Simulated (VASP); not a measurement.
# CaNiGeH (P4/nmm) in VASP: single point with r2SCAN

Aim: the single point of CaNiGeH with r2SCAN.

Everything below comes from runs of VASP 6.6.1. Logs are shortened: lines on timing, memory, paths and dates and some standing lists are left out, and cuts for length are marked.

**1. The cell of the first run**

It takes space group P4/nmm (No. 129, tetragonal). Conventional cell: a = 4.019 Å, b = 4.019 Å, c = 7.797 Å, α = 90.00°, β = 90.00°, γ = 90.00°. Ca (site symmetry 4mm) has 4 H at 2.34 Å and 4 Ge at 3.21 Å and 4 Ni at 3.36 Å within 3.4 Å. Within 3.1 Å of Ni (site symmetry -4m2) lie 4 Ge at 2.34 Å and 4 Ni at 2.84 Å. Ge (site symmetry 4mm) has 4 Ni at 2.34 Å and 4 Ca at 3.21 Å and 4 H at 3.36 Å within 3.4 Å. H (site symmetry -4m2) has 4 Ca at 2.34 Å and 4 H at 2.84 Å within 3.1 Å.

**2. Single point, r2SCAN**

The input, POSCAR:

```
CaNiGeH
1.0
    4.0188230000      0.0000000000      0.0000000000
    0.0000000000      4.0188230000      0.0000000000
    0.0000000000      0.0000000000      7.7971490000
Ca Ni Ge H
2 2 2 2
Direct
    0.2500000000      0.2500000000      0.1547300000
    0.7500000000      0.7500000000      0.8452700000
    0.7500000000      0.2500000000      0.5000000000
    0.2500000000      0.7500000000      0.5000000000
    0.2500000000      0.2500000000      0.6544100000
    0.7500000000      0.7500000000      0.3455900000
    0.7500000000      0.2500000000      0.0000000000
    0.2500000000      0.7500000000      0.0000000000
```

The input, INCAR.step1:

```
SYSTEM = CaNiGeH
PREC     = Accurate       ! precision mode
ENCUT    = 520            ! plane-wave cutoff, eV
ISMEAR   = -1             ! smearing method
SIGMA    = 0.1            ! smearing width, eV
LREAL    = .FALSE.        ! projectors in reciprocal space
LASPH    = .TRUE.         ! aspherical terms in the spheres
NELM     = 100            ! most SCF steps
NBANDS   = 45             ! bands
GGA      = PE             ! functional
ALGO     = Normal         ! electronic algorithm
EDIFF    = 1E-4           ! SCF threshold, eV
LWAVE    = .TRUE.         ! write WAVECAR
LCHARG   = .FALSE.        ! write CHGCAR
```

The input, INCAR.step2:

```
SYSTEM = CaNiGeH
PREC     = Accurate       ! precision mode
ENCUT    = 520            ! plane-wave cutoff, eV
EDIFF    = 1E-6           ! SCF threshold, eV
ISMEAR   = -1             ! smearing method
SIGMA    = 0.1            ! smearing width, eV
LREAL    = .FALSE.        ! projectors in reciprocal space
LASPH    = .TRUE.         ! aspherical terms in the spheres
NELM     = 100            ! most SCF steps
ALGO     = Normal         ! electronic algorithm
ISIF     = 2              ! what is computed and relaxed
LWAVE    = .FALSE.        ! write WAVECAR
LCHARG   = .FALSE.        ! write CHGCAR
METAGGA  = R2SCAN         ! meta-GGA
LMIXTAU  = .TRUE.       
NBANDS   = 45             ! bands
ISTART   = 1
```

The input, KPOINTS:

```
regular mesh
0
G
  8 8 5
  0 0 0
```

Potentials or basis: VASP PAW PBE potentials, release 64 (Ca_sv, Ni, Ge_d, H).

Run with:

```sh
$ cat potpaw_PBE.64/Ca_sv/POTCAR potpaw_PBE.64/Ni/POTCAR potpaw_PBE.64/Ge_d/POTCAR potpaw_PBE.64/H/POTCAR > POTCAR
$ cp INCAR.step1 INCAR
$ mpirun -np 1 vasp_std > vasp.out
$ cp INCAR.step2 INCAR
$ mpirun -np 1 vasp_std > vasp.out
```

OUTCAR:

```text
SYSTEM = CaNiGeH
   PREC = Accurate
   ENCUT = 520
   EDIFF = 1E-6
   ISMEAR = -1
   LREAL = .FALSE.
   LASPH = .TRUE.
   NELM = 100
   ISIF = 2
   METAGGA = R2SCAN
   ISTART = 1

 ion  position               nearest neighbor table
   1  0.250  0.250  0.155-
   2  0.750  0.750  0.845-
   3  0.750  0.250  0.500-   5 2.34   6 2.34   6 2.34   5 2.34   4 2.84   4 2.84   4 2.84   4 2.84

   4  0.250  0.750  0.500-   5 2.34   6 2.34   5 2.34   6 2.34   3 2.84   3 2.84   3 2.84   3 2.84

   5  0.250  0.250  0.654-   3 2.34   4 2.34   4 2.34   3 2.34
   6  0.750  0.750  0.346-   3 2.34   4 2.34   3 2.34   4 2.34
   7  0.750  0.250  0.000-
   8  0.250  0.750  0.000-

  LATTYP: Found a simple tetragonal cell.
 ALAT       =     4.0188230000
 C/A-ratio  =     1.9401573545

  Lattice vectors:

 A1 = (   4.0188230000,   0.0000000000,   0.0000000000)
 A2 = (   0.0000000000,   4.0188230000,   0.0000000000)
 A3 = (   0.0000000000,   0.0000000000,   7.7971490000)

Analysis of symmetry for initial positions (statically):
=====================================================================
 Subroutine PRICEL returns:
 Original cell was already a primitive cell.

 Routine SETGRP: Setting up the symmetry group for a
 simple tetragonal supercell.

 Subroutine GETGRP returns: Found 16 space group operations
 (whereof  4 operations were pure point group operations)
 out of a pool of 16 trial point group operations.

The static configuration has the point symmetry C_2h.
 The point group associated with its full space group is D_4h.

Analysis of symmetry for dynamics (positions and initial velocities):
=====================================================================
 Subroutine PRICEL returns:
 Original cell was already a primitive cell.

 Routine SETGRP: Setting up the symmetry group for a
 simple tetragonal supercell.

 Subroutine GETGRP returns: Found 16 space group operations
 (whereof  4 operations were pure point group operations)
 out of a pool of 16 trial point group operations.

The dynamic configuration has the point symmetry C_2h.
 The point group associated with its full space group is D_4h.

 Subroutine INISYM returns: Found 16 space group operations
 (whereof  4 operations are pure point group operations),
 and found     1 'primitive' translations

----------------------------------------------------------------------------------------

                                     Primitive cell

  volume of cell :     125.9313

  direct lattice vectors                    reciprocal lattice vectors
     4.018823000  0.000000000  0.000000000     0.248829073  0.000000000  0.000000000
     0.000000000  4.018823000  0.000000000     0.000000000  0.248829073  0.000000000
     0.000000000  0.000000000  7.797149000     0.000000000  0.000000000  0.128252006

  length of vectors
     4.018823000  4.018823000  7.797149000     0.248829073  0.248829073  0.128252006

  position of ions in fractional coordinates (direct lattice)
     0.250000000  0.250000000  0.154730000
     0.750000000  0.750000000  0.845270000
     0.750000000  0.250000000  0.500000000
     0.250000000  0.750000000  0.500000000
     0.250000000  0.250000000  0.654410000
     0.750000000  0.750000000  0.345590000
     0.750000000  0.250000000  0.000000000
     0.250000000  0.750000000  0.000000000

  ion indices of the primitive-cell ions
   primitive index   ion index
                 1           1
                 2           2
                 3           3
                 4           4
                 5           5
                 6           6
                 7           7
                 8           8

----------------------------------------------------------------------------------------

 KPOINTS: regular mesh

Automatic generation of k-mesh.
 Grid dimensions read from file:
 generate k-points for:    8    8    5

 Generating k-lattice:

  Cartesian coordinates                     Fractional coordinates (reciprocal lattice)
     0.031103634  0.000000000  0.000000000     0.125000000  0.000000000  0.000000000
     0.000000000  0.031103634  0.000000000     0.000000000  0.125000000  0.000000000
     0.000000000  0.000000000  0.025650401     0.000000000  0.000000000  0.200000000

  Length of vectors
     0.031103634  0.031103634  0.025650401

  Shift w.r.t. Gamma in fractional coordinates (k-lattice)
     0.000000000  0.000000000  0.000000000

 Subroutine IBZKPT returns following result:
 ===========================================

 Found     45 irreducible k-points:

 Following reciprocal coordinates:
            Coordinates               Weight
  0.000000  0.000000  0.000000      1.000000
  0.125000  0.000000  0.000000      4.000000
  0.250000  0.000000  0.000000      4.000000
  0.375000  0.000000  0.000000      4.000000
  0.500000  0.000000  0.000000      2.000000
  0.125000  0.125000  0.000000      4.000000
[... 16 lines left out ...]
  0.375000  0.125000  0.200000     16.000000
  0.500000  0.125000  0.200000      8.000000
 [... further k-points ...]
   k-points           NKPTS =     45   k-points in BZ     NKDIM =     45   number of bands    NBANDS=     45
   number of dos      NEDOS =    301   number of ions     NIONS =      8
   total plane-waves  NPLWV =  54000
   dimension x,y,z NGX =    30 NGY =   30 NGZ =   60
   dimension x,y,z NGXF=    60 NGYF=   60 NGZF=  120
   ions per type =               2   2   2   2
   NGX,Y,Z   is equivalent  to a cutoff of  12.41, 12.41, 12.79 a.u.
   NGXF,Y,Z  is equivalent  to a cutoff of  24.82, 24.82, 25.59 a.u.
 SYSTEM =  CaNiGeH
   PREC   = accura    normal or accurate (medium, high low for compatibility)
   ISTART =      1    job   : 0-new  1-cont  2-samecut
   ICHARG =      0    charge: 1-file 2-atom 10-const
   ISPIN  =      1    spin polarized calculation?
   LNONCOLLINEAR =      F non collinear calculations
   LSORBIT =      F    spin-orbit coupling
   LASPH  =      T    aspherical Exc in radial PAW
   ENCUT  =  520.0 eV  38.22 Ry    6.18 a.u.   7.47  7.47 14.50*2*pi/ulx,y,z
   NELM   =    100;   NELMIN=  2; NELMDL=  0     # of ELM steps
   EDIFF  = 0.1E-05   stopping-criterion for ELM
   LREAL  =      F    real-space projection
   EDIFFG = 0.1E-04   stopping-criterion for IOM
   NSW    =      0    number of steps for IOM
   IBRION =     -1    ionic relax: 0-MD 1-quasi-New 2-CG
   NFREE  =      0    steps in history (QN), initial steepest desc. (CG)
   ISIF   =      2    stress and relaxation
   ISYM   =      2    0-nonsym 1-usesym 2-fastsym
   POTIM  = 0.5000    time-step for ionic-motion
   TEBEG  =    0.0;   TEEND  =   0.0 temperature during run
   PSTRESS=    0.0 pullay stress
   NELECT =      70.0000    total number of electrons
   NUPDOWN=      -1.0000    fix difference up-down
   EMIN   =  10.00;   EMAX   =-10.00  energy-range for DOS
   EFERMI =   0.00;   METHOD = LEGACY
   ISMEAR =    -1;   SIGMA  =   0.10  broadening in eV -4-tet -1-fermi 0-gaus
   EFERMI_NEDOS =   21; number of points for ismear=-14 and -15
   IALGO  =     38    algorithm
   IMIX   =      4    mixing-type and parameters
     AMIX     =   0.40;   BMIX     =  1.00
     AMIX_MAG =   1.60;   BMIX_MAG =  1.00
  volume/ion in A,a.u.               =      15.74       106.23
  Fermi-wavevector in a.u.,A,eV,Ry     =   1.346056  2.543676 24.651927  1.811866
  Thomas-Fermi vector in A             =   2.473918
   LORBIT       =      0    0 simple, 1 ext, 2 COOP (PROOUT), +10 PAW based schemes
   METAGGA = R2SCAN    functional components
   LHFCALC =     F    Hartree Fock is set to
   AEXX    =    0.0000 exact exchange contribution
   IVDW    =     0    specifies the selected vdW correction
   LEPSILON=     F    determine dielectric tensor
   LRPA    =     F    only Hartree local field effects (RPA)
 non-spin polarized calculation
  energy-cutoff  :      520.00
  volume of cell :      125.93
 maximum number of plane-waves:      3429
 NGX is ok and might be reduce to    30
   NGX = 15   NGY = 15   NGZ = 29

 number of electron      69.9999905 magnetization

 Free energy of the ion-electron system (eV)
  ---------------------------------------------------
  ext. energy  EPLUGINS =         0.00000000
  ---------------------------------------------------
  free energy    TOTEN  =       -77.21689517 eV

  energy without entropy =      -77.12775299  energy(sigma->0) =      -77.17232408

 E-fermi :   4.6996     XC(G=0): -11.0347

 val. band max:        4.6941779998   @ k =   0.1250   0.1250   0.0000
 cond. band min:       4.7703547122   @ k =   0.3750   0.2500   0.0000
 fundamental gap:      0.0761767125
 Fermi energy:         4.6995949750

 k-point     1 :       0.0000    0.0000    0.0000
  band No.  band energies     occupation
      1     -37.6799      2.00000
      2     -37.6610      2.00000
      3     -20.0140      2.00000
      4     -20.0140      2.00000
      5     -20.0053      2.00000
      6     -20.0053      2.00000
[... 37 lines left out ...]
     44       9.3656      0.00000
     45       9.9443      0.00000

 k-point     2 :       0.1250    0.0000    0.0000
  band No.  band energies     occupation
      1     -37.6786      2.00000
      2     -37.6611      2.00000
      3     -20.0142      2.00000
      4     -20.0137      2.00000
      5     -20.0062      2.00000
      6     -20.0057      2.00000
[... 37 lines left out ...]
     44       9.5325      0.00000
     45       9.8226      0.00000

 k-point     3 :       0.2500    0.0000    0.0000
  band No.  band energies     occupation
      1     -37.6752      2.00000
      2     -37.6619      2.00000
      3     -20.0146      2.00000
      4     -20.0127      2.00000
      5     -20.0085      2.00000
      6     -20.0068      2.00000
[... 37 lines left out ...]
     44       9.7157      0.00000
     45       9.8634      0.00000

 k-point     4 :       0.3750    0.0000    0.0000
  band No.  band energies     occupation
      1     -37.6708      2.00000
      2     -37.6636      2.00000
      3     -20.0144      2.00000
      4     -20.0113      2.00000
      5     -20.0112      2.00000
      6     -20.0082      2.00000
[... 901 lines left out ...]
     44       9.7307      0.00000
     45       9.9906      0.00000

 k-point    23 :       0.3750    0.1250    0.2000
  band No.  band energies     occupation
      1     -37.6700      2.00000
      2     -37.6633      2.00000
      3     -20.0158      2.00000
      4     -20.0126      2.00000
      5     -20.0104      2.00000
      6     -20.0078      2.00000
[... 37 lines left out ...]
     44       9.7961      0.00000
     45       9.9788      0.00000

 k-point    24 :       0.5000    0.1250    0.2000
  band No.  band energies     occupation
      1     -37.6661      2.00000
      2     -37.6661      2.00000
      3     -20.0148      2.00000
      4     -20.0148      2.00000
      5     -20.0092      2.00000
      6     -20.0092      2.00000
[... 37 lines left out ...]
     44       9.6363      0.00000
     45      10.1765      0.00000

 [... further k-points ...]

------------------------ aborting loop because EDIFF is reached ----------------------------------------

  FORCE on cell =-STRESS in cart. coord.  units (eV):
  Direction    XX          YY          ZZ          XY          YZ          ZX
  --------------------------------------------------------------------------------------
  -------------------------------------------------------------------------------------
  Total       -2.0289295     -2.0289295     -1.1493637      0.0000000     -0.0000000      0.0000000
  in kB      -25.8133245    -25.8133245    -14.6229324      0.0000000     -0.0000000      0.0000000
  external PRESSURE =     -22.0831938 kB  Pullay stress =       0.0000000 kB

 VOLUME and BASIS-vectors are now :
 -----------------------------------------------------------------------------
  energy-cutoff  :      520.00
  volume of cell :      125.93
      direct lattice vectors                 reciprocal lattice vectors
     4.018823000  0.000000000  0.000000000     0.248829073  0.000000000  0.000000000
     0.000000000  4.018823000  0.000000000     0.000000000  0.248829073  0.000000000
     0.000000000  0.000000000  7.797149000     0.000000000  0.000000000  0.128252006

 POSITION                                       TOTAL-FORCE (eV/Angst)
 -----------------------------------------------------------------------------------
      1.00471      1.00471      1.20645        -0.000000     -0.000000     -0.111111
      3.01412      3.01412      6.59070         0.000000      0.000000      0.111111
      3.01412      1.00471      3.89857        -0.000000     -0.000000      0.000000
      1.00471      3.01412      3.89857         0.000000      0.000000     -0.000000
      1.00471      1.00471      5.10253         0.000000     -0.000000     -0.225426
      3.01412      3.01412      2.69462        -0.000000     -0.000000      0.225426
      3.01412      1.00471      0.00000        -0.000000     -0.000000      0.000000
      1.00471      3.01412      0.00000        -0.000000     -0.000000     -0.000000
 -----------------------------------------------------------------------------------
    total drift:                                0.000000      0.000000     -0.000000

  FREE ENERGIE OF THE ION-ELECTRON SYSTEM (eV)
  ---------------------------------------------------
  free  energy   TOTEN  =       -77.2168951678 eV

  energy  without entropy=      -77.1277529917  energy(sigma->0) =      -77.17232408
```

Run time: 13 min. Hardware: 1 thread of Intel Xeon Platinum 8488C (Sapphire Rapids), shared host; peak memory 0.4 GiB.

Results:

```
Free energy            : -77.2169 eV
Pressure               : -2.2 GPa
Largest force          : 0.225 eV/Å
Band gap on the k mesh : zero (bands 35 and 36 overlap by 2.69 eV)
```

Forces in eV/Å, atoms in the order of the input:
```
Ca   0.000  0.000 -0.111
Ca   0.000  0.000  0.111
Ni   0.000  0.000  0.000
Ni   0.000  0.000  0.000
Ge   0.000  0.000 -0.225
Ge   0.000  0.000  0.225
H    0.000  0.000  0.000
H    0.000  0.000  0.000
```

Stress tensor (GPa, compression positive):
```
-2.58  0.00  0.00
 0.00 -2.58  0.00
 0.00  0.00 -1.46
```

Caveat: the PAW data sets were made with another functional, which shifts forces and pressure a little. Spin polarisation is off, so any magnetic state and its effect on volume and gap are missing.

The gap in the log of VASP goes by the Fermi energy; the results here count the filled bands.